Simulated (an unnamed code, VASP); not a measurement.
# Re (Rhenium): VASP beside the unnamed code

Wanted: the spread between two codes on one cell, functional and k mesh. The cell is taken from a series of runs on this material, whose earlier steps may have relaxed, scaled, displaced or heated it; both programs get it as it stands.

Program: the unnamed code. Level of theory: plane waves, with VASP 6.6.1 beside it; LDA. Results are calculated unless marked as measured.

**1. The starting structure**

The structure is hexagonal, space group P6_3/mmc (No. 194). Conventional cell: a = 2.765 Å, b = 2.765 Å, c = 4.386 Å, α = 90.00°, β = 90.00°, γ = 120.00°. Nearest to Re lie 12 Re at 2.71 to 2.76 Å.

**2. The unnamed code: zone-centre phonons, LDA**

The unnamed code runs on its PAW soft_1 files.

Second derivatives magnify differences that forces hide, and they need a tight electronic threshold.

input.yaml

```yaml
crystal:
  lattice:
    - [2.7649215828, 0.0, 0.0]
    - [-1.3824607914, 2.3944923302, 0.0]
    - [0.0, 0.0, 4.3858725955]
  atoms:
    - { symbol: Re, position: [0.3333333333, 0.6666666667, 0.25] }
    - { symbol: Re, position: [0.6666666667, 0.3333333333, 0.75] }
kpoints:
  mp_grid: { grid: [18, 18, 12] }
hamiltonian:
  xc: lda
  pseudopotentials: { kind: paw, paw: { folder: soft_1 }, xc_functional: pbe }
scf:
  occupations: { method: methfessel_paxton, width: 0.2 }
output:
  eigenvalues: true
phonons:
  method: dfpt
```

On the command line:

```bash
> dft run input.yaml --threads 4 --pin off --max-ram 10240MiB --backend cpu --events-out ev --progress --plain --runs-dir out
```

Numbers of over 12 decimals in the logs are rounded to 6 here.

Log:

```text
zone centre: on kpoints.mp_grid the ground state, and the responses unless they are solved on pairs of k-points, stand on 637 of the mesh's 3888 k-points, reduced under 4 symmetry operations, with k and −k counted as one. Each operation leaves every solved displacement unchanged or reverses it
Engine: dft, x86_64-unknown-linux-gnu
Pseudopotentials: kind: paw
Pseudopotential: Re, paw, valence charge 15, recommended cutoff 420 eV (normal), soft_1/Re.paw
Functional definition: SPW92
  exchange = slater_x
  correlation = pw_c
Crystal: 2 atoms, lattice volume = 29.037 Å³
Basis set: ecut = 420 eV, 579 PW (Γ), exchange–correlation on 40×40×60 points (8 copies of the dense FFT grid, shifted against one another)
Bands: 19, of which v1, the nominal top of the filled ones, is band 15 counted from 1 (14 counted from 0)
Symmetry: 24 space group operations
k-points: 637 of 3888 (irreducible under 4 space group operations, time reversal used)
Non-local potential: Re, projectors of the file, l = 0: 3, l = 1: 2, l = 2: 2, l = 3: 1
PAW form: soft (Blöchl's): semilocal exchange-correlation on the pseudo side does not see the compensation charge
PAW frozen core: Re, regenerated for the run's functional, and the local potential with it (the file was generated under x = pbe(κ = 0.804, μ = 0.219515), c = pbe(β = 0.066725))
PAW one-centre angular grid: Re, 590 points (default); XC on 64 Gauss nodes
Initial density: superposition of atomic densities (chi_scale 0.1, normalization cell)
Initial wavefunctions: pseudopotential atomic-orbital guess
Functional: x = slater, c = lda
SCF iter   1: F=—  HF=-21217.529947 eV  |F-HF|=—  |Δ(HF+E_count)|=         —  Δρ=5.89e-2  dr2=9.19e-1  ethr=3.10e-3  ⟨swp⟩=4.6  Hψ=47914  notcnv=0
preconditioner: auto → none  [metal: Δε(μ)=0.009 eV  Ē_g=6.452 eV  σ=0.200 eV  W_gap=0.04  n_scr=8 (ndim 8)  ℏωp=25.8 eV  f_vac=0.000  D(μ)=1.71/eV (n_scr^D=22)  sad-step TF]
SCF iter   2: F=—  HF=-21217.267043 eV  |F-HF|=—  |Δ(HF+E_count)|=   2.63e-1  S|Δr|=    0.00e0  Δρ=3.41e-2  dr2=2.96e-1  ethr=3.06e-3  ⟨swp⟩=2.0  Hψ=19439  notcnv=0  defer=6
SCF iter   3: F=—  HF=-21217.146505 eV  |F-HF|=—  |Δ(HF+E_count)|=   1.21e-1  S|Δr|=    0.00e0  Δρ=1.56e-3  dr2=2.71e-4  ethr=9.87e-4  ⟨swp⟩=2.9  Hψ=22955  notcnv=0  defer=6
SCF iter   4: F=—  HF=-21217.146710 eV  |F-HF|=—  |Δ(HF+E_count)|=   2.05e-4  S|Δr|=    0.00e0  Δρ=1.73e-4  dr2=1.01e-5  ethr=9.03e-7  ⟨swp⟩=2.1  Hψ=17874  notcnv=0  defer=6
SCF iter   5: F=—  HF=-21217.146707 eV  |F-HF|=—  |Δ(HF+E_count)|=   3.02e-6  S|Δr|=    0.00e0  Δρ=2.82e-5  dr2=1.58e-7  ethr=3.36e-8  ⟨swp⟩=2.0  Hψ=16495  notcnv=0  defer=6
SCF iter   6: F=—  HF=-21217.146707 eV  |F-HF|=—  |Δ(HF+E_count)|=   7.07e-7  S|Δr|=    0.00e0  Δρ=7.29e-6  dr2=1.17e-8  ethr=5.27e-10  ⟨swp⟩=2.8  Hψ=22614  notcnv=0  defer=6
SCF iter   7: F=—  HF=-21217.146707 eV  |F-HF|=—  |Δ(HF+E_count)|=   2.25e-9  S|Δr|=    0.00e0  Δρ=1.23e-6  dr2=2.64e-10  ethr=3.91e-11  ⟨swp⟩=2.6  Hψ=19637  notcnv=0  defer=6
SCF iter   8: F=-21217.146707 eV  HF=-21217.146707 eV  |F-HF|=7.28e-12  |Δ(HF+E_count)|=  1.82e-11  S|Δr|=    0.00e0  Δρ=8.64e-8  dr2=8.65e-13  ethr=1.00e-12  ⟨swp⟩=5.9  Hψ=52862  notcnv=0
SCF 1 converged in 8 iterations: F = -21217.146707 eV  dr2 = 8.65e-13
  greatest PAW one-centre occupation: 0.999 electrons in one spin orbital (limit 2), on the Re atom at site 1 (counted from 0), in its partial waves of l = 0
DFPT response loops at Γ: preconditioner auto → Kerker (q_TF=auto, 2.743 Å⁻¹) (partly filled bands, converged f_vac=0.000); β = 1.00, the filter's whole step (`scf.mixing.beta` (0.50) is not read by the response loops under this deck's `scf.mixing.preconditioner`; to damp them name `kerker` or `kerker_dos`, under which they read `scf.mixing.beta`, and type it under 1.00, their step now; both keys bind the ground state too); Broyden in place of MSR1
SCF converged after 8 iterations
Stability not checked: this state was not tested for a lower state beside it, because cold or Methfessel-Paxton smearing, or corrected tetrahedra, fill the levels in a way that the test cannot read (fill_not_monotonic; see scf.lower_state_search)
Free energy (F): -21217.146707 eV
Harris-Foulkes:  -21217.146707 eV  (|F-HF|=7.28e-12)
Internal energy: -21217.146960 eV  (E = F + TS)
E sigma→0 (E₀):  -21217.146770 eV
Entropy (-TS):   0.000254 eV (0.127 meV/atom)
Fermi energy:    24.015284 eV
Step filling:    the computed levels leave a gap of 0.0000 eV = 0.0 smearing widths at the electron count; against every level under it full and every level over it empty, smearing changes F+E_penalty+E_count by +0.404 meV and its σ→0 estimate by +0.340 meV
--- Per-component energies (eV) ---
  E_band       = -141.318755
  E_kinetic    = 1049.064281
  E_local      = -1536.241380  (includes V_loc(G=0)·N_el)
  E_nonlocal   = 171.964634
  E_hartree    = 534.996791
  E_xc         = -709.176229
  E_vxc        = -582.225633  (∫ρ·V_xc dr)
  E_paw        = -16893.141201  (= ΣΔE_a)
  E_vpaw       = -313.874369  (= ΣTr[D̂ρ^β])
  E_aug_tail   = 0.000101  (compensation charges beyond the density's cutoff)
  E_ewald      = -3835.252297
  E_core_change = 0.638340  (= ΣΔE_core)
  E_smearing   = 0.000254  (= −TS)
  E_closure    = 0.000000  (closes the sum)
  Σ components = -21217.146707   (vs F -21217.146707, Δ=0.00e0)
--- Band table (eV; the first three rows and the last of 637) ---
  k-point 0: bands = [... 11 lower, 22.3831, 22.6430, 23.2907, 23.2907, 24.0533, 24.0533, 25.0029, 27.4547]
  k-point 1: bands = [... 11 lower, 22.3272, 22.5873, 23.2291, 23.2291, 24.1921, 24.1921, 24.7378, 27.4739]
  k-point 2: bands = [... 11 lower, 22.2118, 22.4312, 23.0633, 23.0633, 24.0700, 24.5513, 24.5513, 27.5042]
  k-point 636: bands = [... 11 lower, 20.7471, 21.8906, 21.8906, 23.8511, 23.8511, 28.0967, 28.0967, 30.4310]
--- Phonons (Γ-DFPT): 2 representative perturbations + reference, on 637 of 3888 k-points (Σ response iterations 5) ---
  k mesh reduced under 4 symmetry operations, with k and −k counted as one. Each operation leaves every solved displacement unchanged or reverses it
  ASR residual: 1.581e-4 → 0.000e0 eV/Å²; symmetrization residual: 1.137e-13 eV/Å²
  ASR residual per site (eV/Å²): 1.58e-4 1.58e-4
  Γ frequencies (cm⁻¹): 0.00 0.00 0.00 102.46 117.51 117.51
  non-analytic LO–TO correction: not included (Born effective charges unavailable; polar crystals: no LO–TO splitting at Γ)
```

Wall time 1.8 min (4 threads of AMD EPYC (Zen 3), shared host); peak memory 1.2 GiB.

The column dr2 measures how far the density is from self-consistency, as an energy; F and HF (Harris–Foulkes) agree once it is small.

**3. VASP: zone-centre phonons, LDA**

The same cell, functional (in two slightly different forms), mesh and smearing now go to VASP, with its own data sets.

Lines of VASP's logs that name or quote its potential files are left out.

INCAR

```
SYSTEM = Re
PREC = Accurate
ENCUT = 600
EDIFF = 1E-08
NELM = 120
ISMEAR = 1
SIGMA = 0.2
LREAL = .FALSE.
ALGO = Normal
GGA = PW92
NBANDS = 13
LASPH = .TRUE.
LORBIT = 11
LWAVE = .FALSE.
LCHARG = .FALSE.
ISIF = 2
IBRION = 8
GGA_COMPAT = .FALSE.
KPAR = 2
```

POSCAR

```
Re
1.0
    2.7649215828      0.0000000000      0.0000000000
   -1.3824607914      2.3944923302      0.0000000000
    0.0000000000      0.0000000000      4.3858725955
Re
2
Direct
    0.3333333334      0.6666666668      0.2500000000
    0.6666666668      0.3333333334      0.7500000000
```

KPOINTS

```
Automatic mesh
0
Gamma
18 18 12
0 0 0
```

The projector-augmented-wave data sets are Re (LDA family, release 64).

On the command line:

```bash
> mpirun -np 2 vasp_std
```

Log:

```text
[banner, memory and clock lines left out]
running    2 mpi-ranks, on    1 nodes
 distrk:  each k-point on    1 cores,    2 groups
 distr:  one band on    1 cores,    1 groups

 POSCAR found type information on POSCAR Re
 POSCAR found :  1 types and       2 ions
|                                                                             |
|               ----> ADVICE to this user running VASP <----                  |
|                                                                             |
|     You enforced a specific xc type in the INCAR file but a different       |
|     [... a line on the potential file left out ...]
|     I HOPE YOU KNOW WHAT YOU ARE DOING!                                     |
|                                                                             |

 LDA part: xc-table for (Slater(with rela. corr.)+PW92), standard interpolation
 POSCAR, INCAR and KPOINTS ok, starting setup
 FFT: planning ... GRIDC
 FFT: planning ... GRID_SOFT
 FFT: planning ... GRID
 WAVECAR not read
 entering main loop
       N       E                     dE             d eps       ncg     rms          rms(c)
DAV:   1     0.127875446605E+03    0.12788E+03   -0.63877E+03  7219   0.124E+03
DAV:   2    -0.195567256879E+02   -0.14743E+03   -0.13084E+03 10503   0.464E+02
DAV:   3    -0.287451520804E+02   -0.91884E+01   -0.80031E+01 11312   0.150E+02
DAV:   4    -0.289521023540E+02   -0.20695E+00   -0.20377E+00 10978   0.135E+01
DAV:   5    -0.289532712562E+02   -0.11689E-02   -0.11685E-02 10984   0.179E+00    0.436E+01
DAV:   6    -0.278619552221E+02    0.10913E+01   -0.94011E-01 11489   0.163E+01    0.185E+01
DAV:   7    -0.275205026424E+02    0.34145E+00   -0.60579E-01 11535   0.127E+01    0.410E-01
DAV:   8    -0.275105439273E+02    0.99587E-02   -0.54823E-03 10671   0.758E-01    0.162E-01
DAV:   9    -0.275095262786E+02    0.10176E-02   -0.40186E-04  9998   0.206E-01    0.435E-02
DAV:  10    -0.275095304049E+02   -0.41262E-05   -0.46355E-05 11081   0.587E-02    0.211E-02
DAV:  11    -0.275095297243E+02    0.68057E-06   -0.60258E-07 11216   0.125E-02    0.120E-03
DAV:  12    -0.275095296996E+02    0.24680E-07   -0.26636E-08  8517   0.179E-03    0.859E-04
DAV:  13    -0.275095296982E+02    0.14254E-08   -0.34893E-09  6057   0.128E-03
   1 F= -.27509530E+02 E0= -.27509566E+02  d E =0.108443E-03
 Linear response reoptimize wavefunctions to high precision
DAV:   1    -0.275095296973E+02    0.88221E-09   -0.34429E-09  7984   0.634E-04
DAV:   2    -0.275095296974E+02   -0.27512E-10   -0.12247E-10  5317   0.241E-04
 Linear response DOF=           2
 Linear response progress:
  Degree of freedom:   1/  2
       N       E                     dE             d eps       ncg     rms          rms(c)
RMM:   1    -0.933329398864E-01   -0.93333E-01    0.11188E-01 31126   0.201E+01
RMM:   2    -0.143870342562E+00   -0.50537E-01   -0.53382E-02 51375   0.206E+00    0.125E-01
RMM:   3    -0.143746016586E+00    0.12433E-03   -0.31345E-03 55724   0.426E-01    0.874E-02
RMM:   4    -0.143072312986E+00    0.67370E-03   -0.76905E-04 52052   0.237E-01    0.179E-02
RMM:   5    -0.143127962247E+00   -0.55649E-04   -0.31306E-05 52820   0.597E-02    0.827E-03
RMM:   6    -0.143143956837E+00   -0.15995E-04   -0.43171E-06 55128   0.168E-02    0.510E-03
RMM:   7    -0.143153388066E+00   -0.94312E-05   -0.11053E-07 51633   0.848E-03    0.137E-03
RMM:   8    -0.143155166190E+00   -0.17781E-05   -0.14074E-07 57884   0.308E-03    0.398E-04
RMM:   9    -0.143154308748E+00    0.85744E-06    0.88383E-08 56045   0.913E-04    0.102E-04
RMM:  10    -0.143154365043E+00   -0.56295E-07   -0.22826E-08 57624   0.492E-04    0.252E-05
RMM:  11    -0.143154405343E+00   -0.40299E-07    0.14537E-08 59377   0.348E-04    0.880E-06
RMM:  12    -0.143154400564E+00    0.47784E-08   -0.92431E-10 57254   0.309E-04    0.470E-06
 first order change of Fermi-energy  -0.14716E-04
 force on displaced ion       1 direction 1 :  -4.631   0.000   0.000
 Linear response progress:
  Degree of freedom:   2/  2
       N       E                     dE             d eps       ncg     rms          rms(c)
RMM:   1    -0.131592870827E+00   -0.13159E+00    0.11156E-01 10853   0.212E+01
RMM:   2    -0.185088961893E+00   -0.53496E-01   -0.46438E-02 16124   0.230E+00    0.199E-01
RMM:   3    -0.186276417526E+00   -0.11875E-02   -0.12511E-02 18516   0.771E-01    0.115E-01
RMM:   4    -0.186070714099E+00    0.20570E-03   -0.78953E-06 18474   0.173E-01    0.660E-02
RMM:   5    -0.186360601807E+00   -0.28989E-03    0.14250E-04 18984   0.124E-01    0.125E-02
RMM:   6    -0.186391270693E+00   -0.30669E-04    0.20876E-05 17923   0.328E-02    0.633E-03
RMM:   7    -0.186382641156E+00    0.86295E-05    0.47340E-05 18008   0.132E-02    0.320E-03
RMM:   8    -0.186396127432E+00   -0.13486E-04    0.43468E-05 18380   0.833E-03    0.719E-04
RMM:   9    -0.186398743524E+00   -0.26161E-05    0.50625E-06 18125   0.295E-03    0.114E-04
RMM:  10    -0.186398575577E+00    0.16795E-06   -0.33291E-06 19748   0.101E-03    0.592E-05
RMM:  11    -0.186397891610E+00    0.68397E-06    0.11259E-06 18574   0.510E-04    0.683E-06
RMM:  12    -0.186397959691E+00   -0.68082E-07    0.34306E-07 20448   0.363E-04    0.384E-06
RMM:  13    -0.186397977690E+00   -0.17999E-07   -0.36753E-08 19832   0.332E-04    0.222E-06
RMM:  14    -0.186398000007E+00   -0.22317E-07   -0.14845E-07 20254   0.324E-04    0.522E-07
RMM:  15    -0.186397992428E+00    0.75792E-08   -0.84504E-08 20747   0.324E-04    0.271E-07
 first order change of Fermi-energy   0.10066E-03
 force on displaced ion       1 direction 3 :   0.000   0.000  -3.356
 Linear response finished
```

Parts of OUTCAR (step 3):

```text
ion  position               nearest neighbor table
   1  0.333  0.667  0.250-   2 2.71   2 2.71   2 2.71   2 2.71   2 2.71   2 2.71
   2  0.667  0.333  0.750-   1 2.71   1 2.71   1 2.71   1 2.71   1 2.71   1 2.71

  LATTYP: Found a hexagonal cell.
 ALAT       =     2.7649215828
 C/A-ratio  =     1.5862556909

 Subroutine GETGRP returns: Found 24 space group operations
 (whereof 12 operations were pure point group operations)

The static configuration has the point symmetry D_3d.
 The point group associated with its full space group is D_6h.

 Found    259 irreducible k-points:

   k-points           NKPTS =    259   k-points in BZ     NKDIM =    259   number of bands    NBANDS=     13

   dimension x,y,z NGX =    24 NGY =   24 NGZ =   36
   dimension x,y,z NGXF=    48 NGYF=   48 NGZF=   72

   ENCUT  =  600.0 eV  44.10 Ry    6.64 a.u.   5.52  5.52  8.76*2*pi/ulx,y,z

   NELECT =      14.0000    total number of electrons

 k-points in reciprocal lattice and weights: Automatic mesh
   0.00000000  0.00000000  0.00000000       0.000
   0.05555556  0.00000000  0.00000000       0.002
   0.11111111  0.00000000  0.00000000       0.002
   0.16666667  0.00000000  0.00000000       0.002
   0.22222222  0.00000000  0.00000000       0.002
   0.27777778  0.00000000  0.00000000       0.002
   0.33333333  0.00000000  0.00000000       0.002
   0.38888889  0.00000000  0.00000000       0.002
   0.44444444  0.00000000  0.00000000       0.002
[...]
0.33333333  0.27777778  0.50000000       0.003
   0.33333333  0.33333333  0.50000000       0.001

 average (electrostatic) potential at core
       1 -39.2359       2 -39.2359

  Total       -1.1406334     -1.1406334      0.1583737      0.0000000      0.0000000      0.0000000
  in kB      -62.9367598    -62.9367598      8.7385917      0.0000000      0.0000000      0.0000000
  external PRESSURE =     -39.0449760 kB  Pullay stress =       0.0000000 kB

  energy-cutoff  :      600.00
  volume of cell :       29.04
      direct lattice vectors                 reciprocal lattice vectors
     2.764921583  0.000000000  0.000000000     0.361673910  0.208812529  0.000000000
    -1.382460791  2.394492330  0.000000000     0.000000000  0.417625059  0.000000000
     0.000000000  0.000000000  4.385872596     0.000000000  0.000000000  0.228004799

 POSITION                                       TOTAL-FORCE (eV/Angst)
 -----------------------------------------------------------------------------------
      0.00000      1.59633      1.09647         0.000000     -0.000000      0.000000
      1.38246      0.79816      3.28940        -0.000000      0.000000      0.000000
 -----------------------------------------------------------------------------------
    total drift:                               -0.000000     -0.000000      0.000000

 Eigenvectors and eigenvalues of the dynamical matrix
 ----------------------------------------------------

   1 f  =    3.486680 THz    21.907459 2PiTHz  116.303136 cm-1    14.419745 meV
             X         Y         Z           dx          dy          dz
      0.000000  1.596328  1.096468    -0.000000   -0.707107    0.000000
      1.382461  0.798164  3.289404     0.000000    0.707107   -0.000000

   2 f  =    3.486680 THz    21.907459 2PiTHz  116.303136 cm-1    14.419745 meV
             X         Y         Z           dx          dy          dz
      0.000000  1.596328  1.096468    -0.707107    0.000000   -0.000000
      1.382461  0.798164  3.289404     0.707107   -0.000000    0.000000

   3 f  =    2.967924 THz    18.648019 2PiTHz   98.999300 cm-1    12.274343 meV
             X         Y         Z           dx          dy          dz
      0.000000  1.596328  1.096468    -0.000000   -0.000000   -0.707107
      1.382461  0.798164  3.289404     0.000000    0.000000    0.707107

   4 f  =    0.000000 THz     0.000000 2PiTHz    0.000001 cm-1     0.000000 meV
             X         Y         Z           dx          dy          dz
      0.000000  1.596328  1.096468     0.000482   -0.166773   -0.687158
      1.382461  0.798164  3.289404     0.000482   -0.166773   -0.687158

   5 f/i=    0.000000 THz     0.000000 2PiTHz    0.000001 cm-1     0.000000 meV
             X         Y         Z           dx          dy          dz
      0.000000  1.596328  1.096468    -0.004155    0.687146   -0.166773
      1.382461  0.798164  3.289404    -0.004155    0.687146   -0.166773

   6 f/i=    0.000000 THz     0.000000 2PiTHz    0.000002 cm-1     0.000000 meV
             X         Y         Z           dx          dy          dz
      0.000000  1.596328  1.096468    -0.707094   -0.004152    0.000511
      1.382461  0.798164  3.289404    -0.707094   -0.004152    0.000511

 ELASTIC MODULI CONTR FROM IONIC RELAXATION (kBar)
 Direction    XX          YY          ZZ          XY          YZ          ZX
 --------------------------------------------------------------------------------
 XX        -160.7918    160.7918     -0.0000      0.0000     -0.0000     -0.0000
 YY         160.7918   -160.7918      0.0000     -0.0000      0.0000      0.0000
 ZZ          -0.0000      0.0000     -0.0000      0.0000      0.0000      0.0000
 XY           0.0000     -0.0000      0.0000   -160.7918     -0.0000     -0.0000
 YZ          -0.0000      0.0000      0.0000     -0.0000     -0.0000     -0.0000
 ZX          -0.0000      0.0000      0.0000     -0.0000     -0.0000     -0.0000
 --------------------------------------------------------------------------------
```

The data set Re keeps the semicore shell frozen, which is cheaper and a little less accurate.

**4. Comparison**

Known differences besides the potentials themselves: the data sets hold 30 valence electrons in the unnamed code (on its PAW soft_1 files) and 14 in VASP; the cutoff is 420 eV in the unnamed code and 600 eV in VASP; VASP's log shows a relativistic correction to its local exchange, the unnamed code's none. Total energies have different zeros and are not compared.

Compared:

```
                  quantity  unnamed  VASP  difference
     optical mode 1 (cm⁻¹)   102.5   99.0     +3.50 %
optical mode 2 to 3 (cm⁻¹)   117.5  116.3     +1.04 %
```

Modes are paired by rising frequency, not by their patterns, so a pair may set unlike modes beside each other; they are those without the splitting of longitudinal modes.

**5. Outcome**

```yaml
r_m_s_difference_of_the_optical_zone_centre_modes_each_program_s_sorted_by_frequency_zone_centre_phonons_lda: 2.2 cm⁻¹
difference_in_optical_mode_1_zone_centre_phonons_lda: +3.5 %
```

**Reading.** The r.m.s. difference of the optical zone-centre modes, each program's sorted by frequency is 2.2 cm⁻¹ (zone-centre phonons, LDA). The data sets hold unlike numbers of valence electrons (30 in the unnamed code and 14 in VASP), so part of the differences may come from the potentials. Among the rows given in per cent, the largest difference of the zone-centre phonons, LDA pair is in optical mode 1, +3.5 %. Such differences can come from data sets, numerical settings and the points named under the comparisons, not from the functional's error against experiment.

[Lines on the potential files, build, host, timing and source positions are cut from VASP's logs without a mark.]

[Logs are printed without paths, hosts, clocks, repeated set-up lines and the standing remarks that a program may print on its own settings, such as how far it seeks lower states.]

[Hosts, paths, dates, database ids (printed as entryN), source tags and the programs' standing remarks are cut or masked in the printed files.]

[VASP runs that did not converge can be left out without a line of their own.]
